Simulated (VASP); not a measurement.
# Zn16Se16F (a cell with a defect) in VASP: further runs, part 2 of 2

VASP 6.6.1. Earlier steps stand in the parts before.

## (4) Single point, PBE

Input file INCAR:

```
SYSTEM = Zn16Se16F
  PREC = Accurate
  ENCUT = 520
  EDIFF = 1E-7
  ISMEAR = -1
  SIGMA = 0.01
  LREAL = Auto
  LASPH = .True.
  NELM = 80
  ALGO = Normal
  ISIF = 2
  LWAVE = .False.
  LCHARG = .False.
  GGA = PE
  NBANDS = 170
  NELECT = 296.0
```

Input file KPOINTS:

```
Automatic mesh
0
Gamma
  1 1 1
  0.25 0.25 0.25
```

Input file POSCAR:

```
Zn16Se16F
1.0
   -5.6648850000      5.6648850000     -5.6648850000
    5.6648850000      5.6648850000      5.6648850000
    5.6648850000     -5.6648850000     -5.6648850000
Zn Se F
16 16 1
Direct
   -0.0265675296      0.0000782893      0.0002934746
   -0.0093836856      0.2486633003      0.7449414242
   -0.0020800952      0.5046346925      0.5048741501
   -0.0094001908      0.7447041732      0.2488753964
    0.2381912431      0.0000950593      0.7511777379
    0.2459526539      0.2553938871      0.5042073228
    0.2459782502      0.5040229413      0.2556691795
    0.2381912431      0.7509775574      0.0002975347
    0.4933421420      0.0000625785      0.4957165062
    0.4873053910      0.2492103547      0.2494103587
    0.4933563523      0.4955489829      0.0002985056
    0.5126482709      0.7706804286      0.7708741660
    0.7420666086      0.0000970011      0.2297443814
    0.7420764058      0.2294334307      0.0003005357
    0.7420201822      0.4961176617      0.7517346778
    0.7420441898      0.7514788032      0.4963904828
    0.0028392456      0.0000485447      0.2606202950
    0.0029009415      0.2604395323      0.0003045958
   -0.0080049286      0.5000255080      0.7504132917
   -0.0079980441      0.7501717158      0.5002494314
    0.2356452073      0.0000929410      0.0002936512
    0.2419025276      0.2499970432      0.7501436481
    0.2498643838      0.5078131330      0.5080593869
    0.2418821388      0.7499086919      0.2501824838
    0.4814108318      0.0000836734      0.7390914379
    0.4920513832      0.2502264388      0.5003451085
    0.4920580029      0.5001507533      0.2504544223
    0.4814233652      0.7389201193      0.0002994765
    0.7421096810      0.0000558705      0.4925548356
    0.7426102207      0.2612787373      0.2615031903
    0.7420963532      0.4922919000      0.0003097150
    0.7425200159      0.7397119271      0.7399722148
    0.7415049908      0.0001044152      0.0002944455
```

On the command line:

```sh
$ cat potpaw_PBE.64/Zn/POTCAR potpaw_PBE.64/Se/POTCAR potpaw_PBE.64/F/POTCAR > POTCAR
$ mpirun -np 1 vasp_std > vasp.out
```

Run time: 6.7 min. Hardware: 1 thread of Intel Xeon Platinum 8488C (Sapphire Rapids), shared host; peak memory 1 GiB.

The run converged. Its results:

| Quantity | Value |
| --- | --- |
| Free energy | -96.7116 eV |
| Largest force | 0.024 eV/Å |

Forces on the atoms (eV/Å):
```
Zn  -0.002  0.002 -0.002
Zn   0.000  0.000  0.002
Zn  -0.001 -0.002  0.002
Zn   0.000 -0.002 -0.001
Zn   0.005 -0.005  0.001
Zn   0.003  0.000 -0.001
Zn   0.003  0.001 -0.001
Zn   0.005 -0.001  0.005
Zn   0.002 -0.002 -0.001
Zn   0.001 -0.005  0.005
Zn   0.002  0.001  0.002
Zn  -0.009 -0.012  0.011
Zn   0.011 -0.012 -0.009
Zn   0.012  0.009  0.012
Zn   0.000 -0.002 -0.001
Zn   0.000  0.000  0.002
Se  -0.001  0.002 -0.005
Se   0.001  0.003 -0.002
Se  -0.006  0.005 -0.004
Se  -0.004  0.005 -0.006
Se   0.015 -0.015  0.011
Se  -0.005  0.005 -0.007
Se  -0.004  0.004 -0.003
Se  -0.003  0.005 -0.007
Se   0.000 -0.001  0.007
Se  -0.005  0.005 -0.005
Se  -0.005  0.005 -0.004
Se   0.000 -0.006  0.001
Se  -0.004  0.006  0.002
Se   0.004 -0.002  0.002
Se  -0.003  0.003 -0.003
Se  -0.003  0.000 -0.001
F   -0.005  0.004 -0.004
```

Levels at points of the mesh, in eV from the Fermi level:
```
           k point  band 144  band 145  band 146  band 147  band 148  band 149  band 150  band 151  band 152  band 153
(0.25, 0.25, 0.25)     -0.39     -0.39     -0.28     -0.27     -0.27      2.87      2.88      2.88      2.97      3.77
```

Caveat: the k points lie up to 0.78 Å⁻¹ apart; the cell carries a net charge on a neutralising background, which shifts energy and pressure; the cell is charged against a uniform background, so pressure and absolute levels hang on convention.

## (5) Single point, PBE

Input file INCAR:

```
SYSTEM = Zn16Se16F
PREC = Accurate
ENCUT = 520
EDIFF = 1E-6
ISMEAR = -1
SIGMA = 0.01
LREAL = Auto
LASPH = .True.
NELM = 60
ALGO = Normal
ISIF = 2
LWAVE = .False.
LCHARG = .True.
GGA = PE
LELF = .True.
LVHAR = .True.
NBANDS = 170
NELECT = 296.0
```

KPOINTS is that of step 4.

Input file POSCAR:

```
Zn16Se16F
1.0
   -5.6648850000      5.6648850000     -5.6648850000
    5.6648850000      5.6648850000      5.6648850000
    5.6648850000     -5.6648850000     -5.6648850000
Zn Se F
16 16 1
Direct
   -0.0098694854     -0.0013580152     -0.0045823525
   -0.0029944121      0.2541215753      0.7550194752
   -0.0098663962      0.4945581420      0.4995227617
   -0.0280800052      0.7499665924      0.2508470163
    0.2455372880      0.0053619800      0.7549298000
    0.2455404655      0.2540442569      0.5062787682
    0.2374290034      0.5011778703      0.2508555778
    0.2374208832      0.7499591783      0.0020520275
    0.4862447340     -0.0011798121      0.4996969930
    0.4928462802      0.2457835419      0.2508479872
    0.5116559295      0.5201425978      0.0210246104
    0.4928272154      0.7499549417      0.7466538156
    0.7414926340     -0.0201989979      0.2508607853
    0.7414652725      0.2458844266      0.0022262588
    0.7414838960      0.5013263288      0.7467715585
    0.7414397644      0.7499415257      0.4806642147
    0.0023080786      0.0106724144      0.2508375722
   -0.0085498646      0.2499586488      0.0008653309
   -0.0085374196      0.4999711380      0.7508310407
    0.0022801875      0.7499632384      0.5115460420
    0.2414442659     -0.0000519869      0.0008218172
    0.2490412427      0.2574620667      0.7583675573
    0.2414419710      0.4999296544      0.5008366454
    0.2343108466      0.7499888347      0.2508743779
    0.4914834988      0.0000096207      0.7508930896
    0.4914805861      0.2500177850      0.5008940164
    0.4806778955      0.4890388772      0.2508310407
    0.4807002260      0.7499732122     -0.0100659590
    0.7415961666      0.0108694175      0.5117609625
    0.7415405608      0.2424588496      0.2508779084
    0.7416021684      0.4892616531     -0.0098556281
    0.7415327937      0.7499728591      0.7433344190
    0.7413559146     -0.2500199033      0.2508603440
```

On the command line:

```sh
$ cat potpaw_PBE.64/Zn/POTCAR potpaw_PBE.64/Se/POTCAR potpaw_PBE.64/F/POTCAR > POTCAR
$ mpirun -np 1 vasp_std > vasp.out
```

Wall time 14 min (1 thread of Oxide Virtual Turin-like, shared host); peak memory 0.97 GiB.

It converged, with:

```yaml
Free_energy: -96.7112 eV
Largest_force: 0.019 eV/Å
```

Forces in eV/Å, atoms in the order of the input:
```
Zn   0.005  0.001 -0.001
Zn   0.006 -0.003  0.003
Zn   0.005  0.001 -0.001
Zn   0.001 -0.001  0.001
Zn  -0.001 -0.004 -0.001
Zn  -0.001  0.001  0.005
Zn   0.000 -0.005  0.002
Zn   0.000  0.000  0.005
Zn   0.004  0.000  0.002
Zn   0.003 -0.006  0.003
Zn  -0.003 -0.005  0.006
Zn   0.003 -0.003  0.005
Zn   0.005  0.003  0.006
Zn  -0.002  0.002  0.005
Zn  -0.001 -0.005 -0.001
Zn   0.006 -0.005 -0.002
Se  -0.003 -0.001 -0.007
Se  -0.003  0.004 -0.007
Se  -0.002  0.002 -0.008
Se  -0.007  0.007  0.000
Se  -0.002  0.004 -0.008
Se   0.002  0.006 -0.002
Se  -0.002  0.004 -0.007
Se   0.012 -0.012  0.010
Se  -0.004  0.002 -0.007
Se  -0.004  0.003 -0.006
Se  -0.005  0.003  0.001
Se   0.002 -0.002  0.000
Se  -0.003  0.004  0.002
Se  -0.006 -0.002 -0.002
Se   0.001  0.003 -0.007
Se  -0.006  0.006  0.008
F    0.001 -0.001  0.003
```

Levels at points of the mesh, in eV from the Fermi level:
```csv
k point,band 144,band 145,band 146,band 147,band 148,band 149,band 150,band 151,band 152,band 153
"(0.25, 0.25, 0.25)",-0.39,-0.39,-0.27,-0.27,-0.27,2.88,2.88,2.88,2.98,3.77
```

Caveat: the k points lie up to 0.78 Å⁻¹ apart; the cell carries a net charge on a neutralising background, which shifts energy and pressure; the cell is charged against a uniform background, so pressure and absolute levels hang on convention.
